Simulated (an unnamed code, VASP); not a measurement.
## InSe: VASP beside the unnamed code

Aim: how closely do two programs agree when they are given the same cell, functional and k mesh?

Program: the unnamed code. Level of theory: plane waves, with VASP 6.6.1 beside it; relaxation of cell and atoms at PBEsol. Results are calculated unless marked as measured.

### Step 1. The starting structure

It takes space group R3m (No. 160, trigonal). Conventional cell: a = 4.000 Å, b = 4.000 Å, c = 24.950 Å, α = 90.00°, β = 90.00°, γ = 120.00°. In has 3 Se at 2.64 Å and 1 In at 2.80 Å nearest. Nearest to Se lie 3 In at 2.64 Å. Nearest to Se lie 3 In at 2.64 Å. Farther neighbours and most contacts between anions are not listed.

### Step 2. VASP: relaxation of cell and atoms, PBEsol

The relaxed volume is the usual yardstick between codes: its relative difference is about their pressure difference at one cell divided by the bulk modulus.

Lines of VASP's logs that name or quote its potential files are left out.

INCAR

```
SYSTEM = InSe
PREC = Accurate
ENCUT = 520
EDIFF = 1E-06
NELM = 100
ISMEAR = -1
SIGMA = 0.05
LREAL = .FALSE.
ALGO = Normal
GGA = PS
NBANDS = 25
LORBIT = 11
LWAVE = .FALSE.
LCHARG = .FALSE.
KPAR = 2
IBRION = 2
NSW = 60
ISIF = 3
EDIFFG = -0.01
```

POSCAR

```
InSe
1.0
    2.0000000000      1.1547005384      8.3166666667
   -2.0000000000      1.1547005384      8.3166666667
    0.0000000000     -2.3094010768      8.3166666667
In Se
2 2
Direct
    0.0000000000      0.0000000000      0.0000000000
    0.1122000000      0.1122000000      0.1122000000
    0.6155000000      0.6155000000      0.6155000000
    0.8300000000      0.8300000000      0.8300000000
```

KPOINTS

```
Automatic mesh
0
Gamma
7 7 7
0 0 0
```

Potentials, in the order of the species: In_d and Se (PBE family, release 64).

Started as:

```
$ mpirun -np 2 vasp_std
```

Numbers of over 12 decimals in the logs are rounded to 6 here.

Log:

```text
[banner, memory and clock lines left out]
running    2 mpi-ranks, on    1 nodes
 distrk:  each k-point on    1 cores,    2 groups
 distr:  one band on    1 cores,    1 groups

 POSCAR found type information on POSCAR InSe
 POSCAR found :  2 types and       4 ions
|                                                                             |
|               ----> ADVICE to this user running VASP <----                  |
|                                                                             |
|     You enforced a specific xc type in the INCAR file but a different       |
|     [... a line on the potential file left out ...]
|     I HOPE YOU KNOW WHAT YOU ARE DOING!                                     |
|                                                                             |

 LDA part: xc-table for (Slater+PW92), standard interpolation
 POSCAR, INCAR and KPOINTS ok, starting setup
 FFT: planning ... GRIDC
 FFT: planning ... GRID_SOFT
 FFT: planning ... GRID
 WAVECAR not read
 entering main loop
       N       E                     dE             d eps       ncg     rms          rms(c)
DAV:   1     0.332093239928E+03    0.33209E+03   -0.17446E+04  2201   0.167E+03
DAV:   2     0.226960844606E+02   -0.30940E+03   -0.30266E+03  2235   0.403E+02
DAV:   3    -0.144562639676E+02   -0.37152E+02   -0.36377E+02  2868   0.150E+02
DAV:   4    -0.159866622196E+02   -0.15304E+01   -0.15274E+01  2503   0.321E+01
DAV:   5    -0.160536057239E+02   -0.66944E-01   -0.66930E-01  3557   0.641E+00    0.654E+00
DAV:   6    -0.156233169679E+02    0.43029E+00   -0.93262E-01  2988   0.168E+01    0.394E+00
DAV:   7    -0.155924676793E+02    0.30849E-01   -0.34282E-01  3094   0.470E+00    0.111E+00
DAV:   8    -0.155888887467E+02    0.35789E-02   -0.30320E-02  3327   0.201E+00    0.570E-01
DAV:   9    -0.155889194246E+02   -0.30678E-04   -0.47498E-03  2623   0.496E-01    0.142E-01
DAV:  10    -0.155889336685E+02   -0.14244E-04   -0.31009E-04  3118   0.141E-01    0.698E-02
DAV:  11    -0.155889899116E+02   -0.56243E-04   -0.11799E-04  2670   0.106E-01    0.205E-02
DAV:  12    -0.155889855664E+02    0.43452E-05   -0.14831E-05  3478   0.491E-02    0.126E-02
DAV:  13    -0.155889873844E+02   -0.18180E-05   -0.34241E-06  1977   0.118E-02    0.646E-03
DAV:  14    -0.155889877638E+02   -0.37937E-06   -0.12900E-06  1783   0.163E-02
   1 F= -.15588988E+02 E0= -.15588975E+02  d E =-.155890E+02
[... from here on, the cycles between the ionic steps are left out ...]
   2 F= -.15590907E+02 E0= -.15590893E+02  d E =-.191944E-02
   3 F= -.15591240E+02 E0= -.15591226E+02  d E =-.225175E-02
   6 F= -.15591556E+02 E0= -.15591542E+02  d E =-.316175E-03
   7 F= -.15591604E+02 E0= -.15591590E+02  d E =-.364072E-03
   8 F= -.15591815E+02 E0= -.15591801E+02  d E =-.211302E-03
   9 F= -.15592150E+02 E0= -.15592135E+02  d E =-.546646E-03
  10 F= -.15592384E+02 E0= -.15592368E+02  d E =-.233137E-03
  11 F= -.15592492E+02 E0= -.15592478E+02  d E =-.341447E-03
  12 F= -.15592605E+02 E0= -.15592592E+02  d E =-.113457E-03
  13 F= -.15592862E+02 E0= -.15592850E+02  d E =-.370508E-03
  14 F= -.15593010E+02 E0= -.15593001E+02  d E =-.518508E-03
  15 F= -.15593129E+02 E0= -.15593119E+02  d E =-.118161E-03
  16 F= -.15593144E+02 E0= -.15593134E+02  d E =-.133069E-03
 curvature:  -1.10 expect dE=-0.594E-04 dE for cont linesearch -0.604E-07
 trial: gam= 0.07947 g(F)=  0.370E-04 g(S)=  0.171E-04 ort = 0.485E-05 (trialstep = 0.857E+00)
 search vector abs. value=  0.576E-04
 bond charge predicted
       N       E                     dE             d eps       ncg     rms          rms(c)
DAV:   1    -0.155932289306E+02   -0.84527E-04   -0.40915E-03  3278   0.533E-01    0.499E-02
DAV:   2    -0.155931846009E+02    0.44330E-04   -0.15457E-04  3272   0.161E-01    0.220E-02
DAV:   3    -0.155931705057E+02    0.14095E-04   -0.29018E-05  3052   0.611E-02    0.929E-03
DAV:   4    -0.155931695767E+02    0.92902E-06   -0.48199E-06  2379   0.187E-02
  17 F= -.15593170E+02 E0= -.15593160E+02  d E =-.260750E-04
 trial-energy change:   -0.000026  1 .order   -0.000031   -0.000047   -0.000015
 step:   1.2462(harm=  1.2462)  dis= 0.00097  next Energy=   -15.593177 (dE=-0.340E-04)
 reached required accuracy - stopping structural energy minimisation
```

OUTCAR, selected parts (step 2):

```text
ion  position               nearest neighbor table
   1  0.000  0.000  0.000-   3 2.64   3 2.64   3 2.64   2 2.80
   2  0.112  0.112  0.112-   4 2.64   4 2.64   4 2.64   1 2.80
   3  0.615  0.615  0.615-   1 2.64   1 2.64   1 2.64
   4  0.830  0.830  0.830-   2 2.64   2 2.64   2 2.64

  LATTYP: Found a trigonal (rhomboedric) cell.
 ALAT       =     8.6313543421
 COS(alpha) =     0.8926178500

 Subroutine GETGRP returns: Found  6 space group operations
 (whereof  6 operations were pure point group operations)

The static configuration has the point symmetry C_3v.

 Found     44 irreducible k-points:

   k-points           NKPTS =     44   k-points in BZ     NKDIM =     44   number of bands    NBANDS=     25

   dimension x,y,z NGX =    64 NGY =   64 NGZ =   64
   dimension x,y,z NGXF=   128 NGYF=  128 NGZF=  128

   ENCUT  =  520.0 eV  38.22 Ry    6.18 a.u.  16.05 16.05 16.05*2*pi/ulx,y,z

   NELECT =      38.0000    total number of electrons

 k-points in reciprocal lattice and weights: Automatic mesh
   0.00000000  0.00000000  0.00000000       0.003
   0.14285714  0.00000000  0.00000000       0.017
   0.28571429  0.00000000  0.00000000       0.017
   0.42857143 -0.00000000  0.00000000       0.017
   0.14285714  0.14285714  0.00000000       0.017
   0.28571429  0.14285714  0.00000000       0.035
   0.42857143  0.14285714 -0.00000000       0.035
  -0.42857143  0.14285714  0.00000000       0.035
  -0.28571429  0.14285714 -0.00000000       0.035
[...]
0.42857143  0.42857143  0.42857143       0.006
  -0.42857143  0.42857143  0.42857143       0.017

 average (electrostatic) potential at core
       1 -97.0343       2 -97.0339       3 -54.0556       4 -54.0559

 E-fermi :   4.1624

 k-point     1 :       0.0000    0.0000    0.0000
  band No.  band energies     occupation
    ...
     15       2.3953      2.00000
     16       2.6657      2.00000
     17       2.6657      2.00000
     18       2.7571      2.00000
     19       2.7571      2.00000
     20       5.5914      0.00000
     21       5.9518      0.00000
     22       8.2489      0.00000
     23       8.2489      0.00000
     24       9.1609      0.00000
    ...

 k-point     2 :       0.1429    0.0000    0.0000
  band No.  band energies     occupation
    ...
     15       1.4670      2.00000
     16       2.2163      2.00000
     17       2.4167      2.00000
     18       2.5453      2.00000
     19       2.8514      2.00000
     20       5.9947      0.00000
     21       6.6740      0.00000
     22       7.5024      0.00000
     23       8.4329      0.00000
     24       8.6218      0.00000
    ...

 k-point     3 :       0.2857    0.0000    0.0000
  band No.  band energies     occupation
    ...
     15       0.2464      2.00000
     16       1.8999      2.00000
     17       1.9690      2.00000
     18       2.0992      2.00000
     19       2.8750      2.00000
     20       5.6334      0.00000
     21       6.0273      0.00000
     22       7.8086      0.00000
     23       8.1616      0.00000
     24       8.6355      0.00000
    ...

  Total        0.0256783      0.0256783      0.0004632     -0.0000000     -0.0000000     -0.0000000
  in kB        0.3514173      0.3514173      0.0063390     -0.0000000     -0.0000000     -0.0000000
  external PRESSURE =       0.2363912 kB  Pullay stress =       0.0000000 kB

  energy-cutoff  :      520.00
  volume of cell :      117.07
      direct lattice vectors                 reciprocal lattice vectors
     2.004991781  1.157582545  8.406926193     0.249377581  0.143978213  0.039649847
    -2.004991781  1.157582545  8.406926193    -0.249377581  0.143978213  0.039649847
     0.000000000 -2.315165089  8.406926193     0.000000000 -0.287956427  0.039649847

 POSITION                                       TOTAL-FORCE (eV/Angst)
 -----------------------------------------------------------------------------------
      0.00000      0.00000      0.02671        -0.000000     -0.000000     -0.005339
      0.00000      0.00000      2.80283         0.000000     -0.000000      0.005922
      0.00000      0.00000     15.56094         0.000000      0.000000      0.004159
      0.00000      0.00000     20.89593        -0.000000     -0.000000     -0.004742
 -----------------------------------------------------------------------------------
    total drift:                               -0.000000     -0.000000      0.000310

  FREE ENERGIE OF THE ION-ELECTRON SYSTEM (eV)
  ---------------------------------------------------
  free  energy   TOTEN  =       -15.5931695767 eV

  energy  without entropy=      -15.5931496747  energy(sigma->0) =      -15.59315963

 reached required accuracy - stopping structural energy minimisation

 total charge
# of ion       s       p       d       tot
------------------------------------------
    1        0.859   0.674   9.885  11.418
    2        0.859   0.675   9.885  11.419
    3        1.475   2.321   0.023   3.820
    4        1.475   2.322   0.023   3.820
--------------------------------------------------
tot          4.668   5.992  19.816  30.476

[... 3 further parts left out ...]
```

The bonds form layers, held to each other by dispersion, which PBEsol lacks, so the spacing between them is unreliable.

### Step 3. The unnamed code: relaxation of cell and atoms, PBEsol

The unnamed code runs on its default PAW (the set named soft_2) files.

The same cell, functional, mesh and smearing now go to the unnamed code, which takes its cutoff from its data sets.

input.yaml

```yaml
crystal:
  lattice:
    - [2.0, 1.1547005384, 8.3166666667]
    - [-2.0, 1.1547005384, 8.3166666667]
    - [0.0, -2.3094010768, 8.3166666667]
  atoms:
    - { symbol: In, position: [0.0, 0.0, 0.0] }
    - { symbol: In, position: [0.1122, 0.1122, 0.1122] }
    - { symbol: Se, position: [0.6155, 0.6155, 0.6155] }
    - { symbol: Se, position: [0.83, 0.83, 0.83] }
hamiltonian:
  xc: pbesol
  pseudopotentials: { kind: paw }
kpoints:
  mp_grid: { grid: [7, 7, 7] }
scf:
  occupations: { method: fermi_dirac, width: 0.05 }
relax:
  f_tol: 0.01
  max_steps: 60
  cell: { stress_tol: 0.05 }
output:
  forces: true
  stress: true
```

Started as:

```
$ dft run input.yaml --threads 4 --pin off --max-ram 9216MiB --backend cpu --events-out ev --progress --plain --runs-dir out
```

Log:

```text
basis.fft_grid_basis auto: the FFT boxes are laid along the combinations [[1, 0, -1], [0, 1, -1], [0, 0, 1]] of the cell's own vectors, 4.000, 4.000 and 8.631 Å long. The dense box has 27×27×60 points. Along the cell's own vectors, as sized, it would have 60×60×60, 4.94 times as many. Of the 6 symmetry operations that the crystal satisfies within crystal.symmetry.tolerance (time reversal apart; of a slab, those that  [...]
Engine: dft, aarch64-unknown-linux-gnu
Pseudopotentials: kind: paw
Pseudopotential: In, paw, valence charge 13, recommended cutoff 420 eV (normal), In.paw
Pseudopotential: Se, paw, valence charge 16, recommended cutoff 420 eV (normal), Se.paw
Functional definition: PBEsol
  exchange = pbesol_x
  correlation = pbesol_c
Crystal: 4 atoms, lattice volume = 115.239 Å³
Basis set: ecut = 420 eV, 2283 PW (Γ), FFT grids on a1−a3, a2−a3, a3, exchange–correlation on 54×54×120 points (8 copies of the dense FFT grid, shifted against one another)
Bands: 35, of which v1, the nominal top of the filled ones, is band 29 counted from 1 (28 counted from 0)
Symmetry: 6 space group operations
Space group: R3m (ITA 160), of the structure as read, at distance tolerance 4.9e-5 Å
k-points: 44 of 343 (time reversal used)
Non-local potential: In, projectors of the file, l = 0: 2, l = 1: 2, l = 2: 2, l = 3: 2
Non-local potential: Se, projectors of the file, l = 0: 2, l = 1: 2, l = 2: 3, l = 3: 1
PAW form: soft (Blöchl's): semilocal exchange-correlation on the pseudo side does not see the compensation charge
PAW frozen core: In, regenerated for the run's functional, and the local potential with it (the file was generated under x = pbe(κ = 0.804, μ = 0.219515), c = pbe(β = 0.066725))
PAW frozen core: Se, regenerated for the run's functional, and the local potential with it (the file was generated under x = pbe(κ = 0.804, μ = 0.219515), c = pbe(β = 0.066725))
PAW one-centre angular grid: In, 590 points (default); XC on 64 Gauss nodes
PAW one-centre angular grid: Se, 590 points (default); XC on 64 Gauss nodes
Initial density: superposition of atomic densities (neutral atoms: chi_scale 0, normalization atom), corrected by the library's trained network
Initial wavefunctions: pseudopotential atomic-orbital guess
Functional: x = pbesol(κ = 0.804, μ = 0.123457), c = pbesol(β = 0.046)
SCF iter   1: F=—  HF=-21901.166329 eV  |F-HF|=—  |Δ(HF+E_count)|=         —  Δρ=4.17e-3  dr2=4.44e-2  ethr=1.77e-3  ⟨swp⟩=6.7  Hψ=6526  notcnv=0
preconditioner: auto → Resta (q_TF=auto, 2.433 Å⁻¹)  ε∞=3.4  [insulator: Δε(μ)=0.658 eV  Ē_g=13.877 eV  σ=0.050 eV  W_gap=1.00  n_scr=30 (ndim 8)  ℏωp=21.3 eV  f_vac=0.077  D(μ)=0.00/eV (n_scr^D=0)  ε∞_Penn≈3.4]
SCF iter   2: F=—  HF=-21901.154926 eV  |F-HF|=—  |Δ(HF+E_count)|=   1.14e-2  Δρ=1.55e-3  dr2=2.91e-3  ethr=7.65e-5  ⟨swp⟩=2.1  Hψ=2161  notcnv=0  defer=47
SCF iter   3: F=—  HF=-21901.154512 eV  |F-HF|=—  |Δ(HF+E_count)|=   4.14e-4  Δρ=6.51e-4  dr2=5.97e-4  ethr=5.02e-6  ⟨swp⟩=2.0  Hψ=2196  notcnv=0  defer=47
SCF iter   4: F=—  HF=-21901.154575 eV  |F-HF|=—  |Δ(HF+E_count)|=   6.31e-5  Δρ=1.97e-4  dr2=5.53e-5  ethr=1.03e-6  ⟨swp⟩=2.0  Hψ=1795  notcnv=0  defer=47
SCF iter   5: F=—  HF=-21901.154607 eV  |F-HF|=—  |Δ(HF+E_count)|=   3.22e-5  Δρ=4.03e-5  dr2=2.19e-6  ethr=9.54e-8  ⟨swp⟩=2.0  Hψ=1889  notcnv=0  defer=47
SCF iter   6: F=—  HF=-21901.154610 eV  |F-HF|=—  |Δ(HF+E_count)|=   2.89e-6  Δρ=8.80e-6  dr2=1.18e-7  ethr=3.77e-9  ⟨swp⟩=2.0  Hψ=1931  notcnv=0  defer=47
SCF iter   7: F=-21901.154610 eV  HF=-21901.154610 eV  |F-HF|=6.08e-9  |Δ(HF+E_count)|=   1.59e-7  Δρ=3.00e-6  dr2=1.16e-8  ethr=1.72e-10  ⟨swp⟩=4.0  Hψ=4817  notcnv=0
SCF 1 converged in 7 iterations: F = -21901.154610 eV  dr2 = 1.16e-8
  greatest PAW one-centre occupation: 1.000 electrons in one spin orbital (limit 2), on the Se atom at site 3 (counted from 0), in its partial waves of l = 2
relax step   1: F+E_penalty+E_count = -21901.15461040 eV  Δ(F+E_penalty+E_count) = +0.000e0 eV  max|allowed force component| = 1.525e-1 eV/Å  Δτ_max = 0.0000 Å  P = +0.251 GPa  Ω = 115.239 Å³  (7 SCF iters, dr2 threshold 1.00e-7 eV, accepted)
[...]
relax step   2: F+E_penalty+E_count = -21901.13772101 eV  Δ(F+E_penalty+E_count) = +1.689e-2 eV  max|allowed force component| = 4.448e-1 eV/Å  Δτ_max = 0.0901 Å  P = +0.381 GPa  Ω = 117.954 Å³  energy of the carried Pulay correction = -4.741e-4 eV  (7 SCF iters, dr2 threshold 4.00e-7 eV, rejected (line search))
[...]
relax step   3: F+E_penalty+E_count = -21901.15821359 eV  Δ(F+E_penalty+E_count) = -3.603e-3 eV  max|allowed force component| = 8.000e-3 eV/Å  Δτ_max = 0.0332 Å  P = -0.046 GPa  Ω = 116.987 Å³  energy of the carried Pulay correction = -3.074e-4 eV  (10 SCF iters, accepted)
[...]
relax step   4: F+E_penalty+E_count = -21901.15833068 eV  Δ(F+E_penalty+E_count) = -1.171e-4 eV  max|allowed force component| = 2.732e-3 eV/Å  Δτ_max = 0.0063 Å  P = +0.005 GPa  Ω = 117.091 Å³  energy of the carried Pulay correction = -3.254e-4 eV  (6 SCF iters, dr2 threshold 1.32e-8 eV, accepted)
[...]
relax step   5: F+E_penalty+E_count = -21901.15834126 eV  Δ(F+E_penalty+E_count) = -1.058e-5 eV  max|allowed force component| = 1.089e-2 eV/Å  Δτ_max = 0.0040 Å  P = -0.007 GPa  Ω = 117.200 Å³  energy of the carried Pulay correction = -3.442e-4 eV  (6 SCF iters, dr2 threshold 8.04e-9 eV, accepted)
[...]
relax step   6: F+E_penalty+E_count = -21901.15835472 eV  Δ(F+E_penalty+E_count) = -1.347e-5 eV  max|allowed force component| = 5.507e-4 eV/Å  Δτ_max = 0.0020 Å  P = -0.001 GPa  Ω = 117.284 Å³  energy of the carried Pulay correction = -3.589e-4 eV  (6 SCF iters, dr2 threshold 7.41e-9 eV, accepted)
[...]
relax step   7: F+E_penalty+E_count = -21901.15871224 eV  Δ(F+E_penalty+E_count) = -3.575e-4 eV  max|allowed force component| = 5.811e-4 eV/Å  Δτ_max = 0.0000 Å  P = -0.002 GPa  Ω = 117.284 Å³  stress off target by 3.91e-3 GPa  SCF on the basis re-selected at this cell (its energy is not comparable with the rows above)  (7 SCF iters)
basis re-selected at this cell: Δ(F+E_penalty+E_count) = -3.575e-4 eV, ΔP = -0.001 GPa vs the last step (what re-selecting the basis moved, of the pressure what is left beyond the Pulay correction that the steps carried, after the strain that the cell walked since its last selection, with what the two solves' SCF thresholds leave and, on support functions, any second-order correction that the steps lacked; it is no m [...]
SCF converged after 7 iterations
Free energy (F): -21901.158712 eV
Harris-Foulkes:  -21901.158712 eV  (|F-HF|=2.55e-11)
Internal energy: -21901.158694 eV  (E = F + TS)
E sigma→0 (E₀):  -21901.158703 eV
Entropy (-TS):   -0.000018 eV (-0.005 meV/atom)
Fermi energy:    7.311455 eV
--- Per-component energies (eV) ---
  E_band       = -922.980765
  E_kinetic    = 723.098031
  E_local      = -7923.406687  (includes V_loc(G=0)·N_el)
  E_nonlocal   = -448.443151
  E_hartree    = 3645.636828
  E_xc         = -632.900920
  E_vxc        = -394.995160  (∫ρ·V_xc dr)
  E_paw        = -11904.091512  (= ΣΔE_a)
  E_vpaw       = -170.506411  (= ΣTr[D̂ρ^β])
  E_aug_tail   = -0.001160  (compensation charges beyond the density's cutoff)
  E_ewald      = -5363.538830
  E_core_change = 2.488706  (= ΣΔE_core)
  E_smearing   = -0.000018  (= −TS)
  E_closure    = 0.000000  (closes the sum)
  Σ components = -21901.158712   (vs F -21901.158712, Δ=0.00e0)
--- Forces (eV/Å), atoms counted from 1 ---
  atom   1  In     0.00000000     0.00000000     0.00053115
  atom   2  In     0.00000000     0.00000000    -0.00058102
  atom   3  Se    -0.00000000    -0.00000000     0.00007065
  atom   4  Se    -0.00000000    -0.00000000    -0.00002056
  max |Σ_I F_I| component: 2.18e-7 eV/Å
--- Stress (GPa, compression-positive) ---
       -0.000548       0.000000       0.000000
       -0.000000      -0.000548      -0.000000
        0.000000       0.000000      -0.003909
  P = ⅓ Tr σ = -0.0017 GPa (-0.017 kbar)
--- Relaxed structure (6 steps of the walk, 5 accepted, 1 SCFs on fresh bases) ---
  F+E_penalty+E_count = -21901.15871224 eV   max|allowed force component| = 5.811e-4 eV/Å   (the final SCF, on the basis selected at the relaxed cell)
  cell:  # Å, volume = 117.2844 Å³
    - [2.005226, 1.157718, 8.420209]
    - [-2.005226, 1.157718, 8.420209]
    - [4.412747884071831e-18, -2.315436, 8.420209]
  atoms:
    - { symbol: In, position: [0.0011299, 0.0011299, 0.0011299] }
    - { symbol: In, position: [0.111061, 0.111061, 0.111061] }
    - { symbol: Se, position: [0.617283, 0.617283, 0.617283] }
    - { symbol: Se, position: [0.828226, 0.828226, 0.828226] }
```

Elapsed: 26 s, on 4 threads of Arm Neoverse V1, shared host; peak memory 0.48 GiB; 1.7 min of CPU time.

### Step 4. Comparison

Known differences besides the potentials themselves: both relaxations stop at a tolerance, which leaves soft axes loose, and VASP keeps its plane-wave basis; the data sets hold 58 valence electrons in the unnamed code (default PAW (the set named soft_2) files) and 38 in VASP; the cutoff is 420 eV in the unnamed code and 520 eV in VASP; the unnamed code makes its cores anew for this functional, VASP keeps those of its PBE data sets; VASP leaves aspherical gradient terms in its spheres out (LASPH is not set), the unnamed code keeps them; the unnamed code adds a Pulay correction to the stress that steers its cell, VASP none. Total energies have different zeros and are not compared.

Both answers:

| quantity | unnamed code | VASP | difference |
| --- | --- | --- | --- |
| volume (Å³) | 117.28 | 117.07 | +0.18 % |
| edge a after relaxation, in the typed setting (Å) | 8.733 | 8.720 | +0.15 % |

The walks stopped with 0.00 GPa left in the unnamed code and 0.02 GPa in VASP; each walk ends within a tolerance, so the volume difference is uncertain by about these residues over the bulk modulus, most in soft cells.

### Step 5. What came out

- difference in volume (relaxation of cell and atoms, PBEsol): 0.18 %

What this shows: The difference in volume is 0.18 % (relaxation of cell and atoms, PBEsol), within the 1.2 % picked in this series as the mark of a large difference, as far as the stopping tolerances let one tell. Such differences can come from data sets, numerical settings and the points named under the comparisons, not from the functional's error against experiment.

[Lines on the potential files, build, host, timing and source positions are cut from VASP's logs without a mark.]

[Logs are printed without paths, hosts, clocks, repeated set-up lines and the standing remarks that a program may print on its own settings, such as how far it seeks lower states.]

[Hosts, paths, dates, database ids (printed as entryN), source tags and the programs' standing remarks are cut or masked in the printed files.]
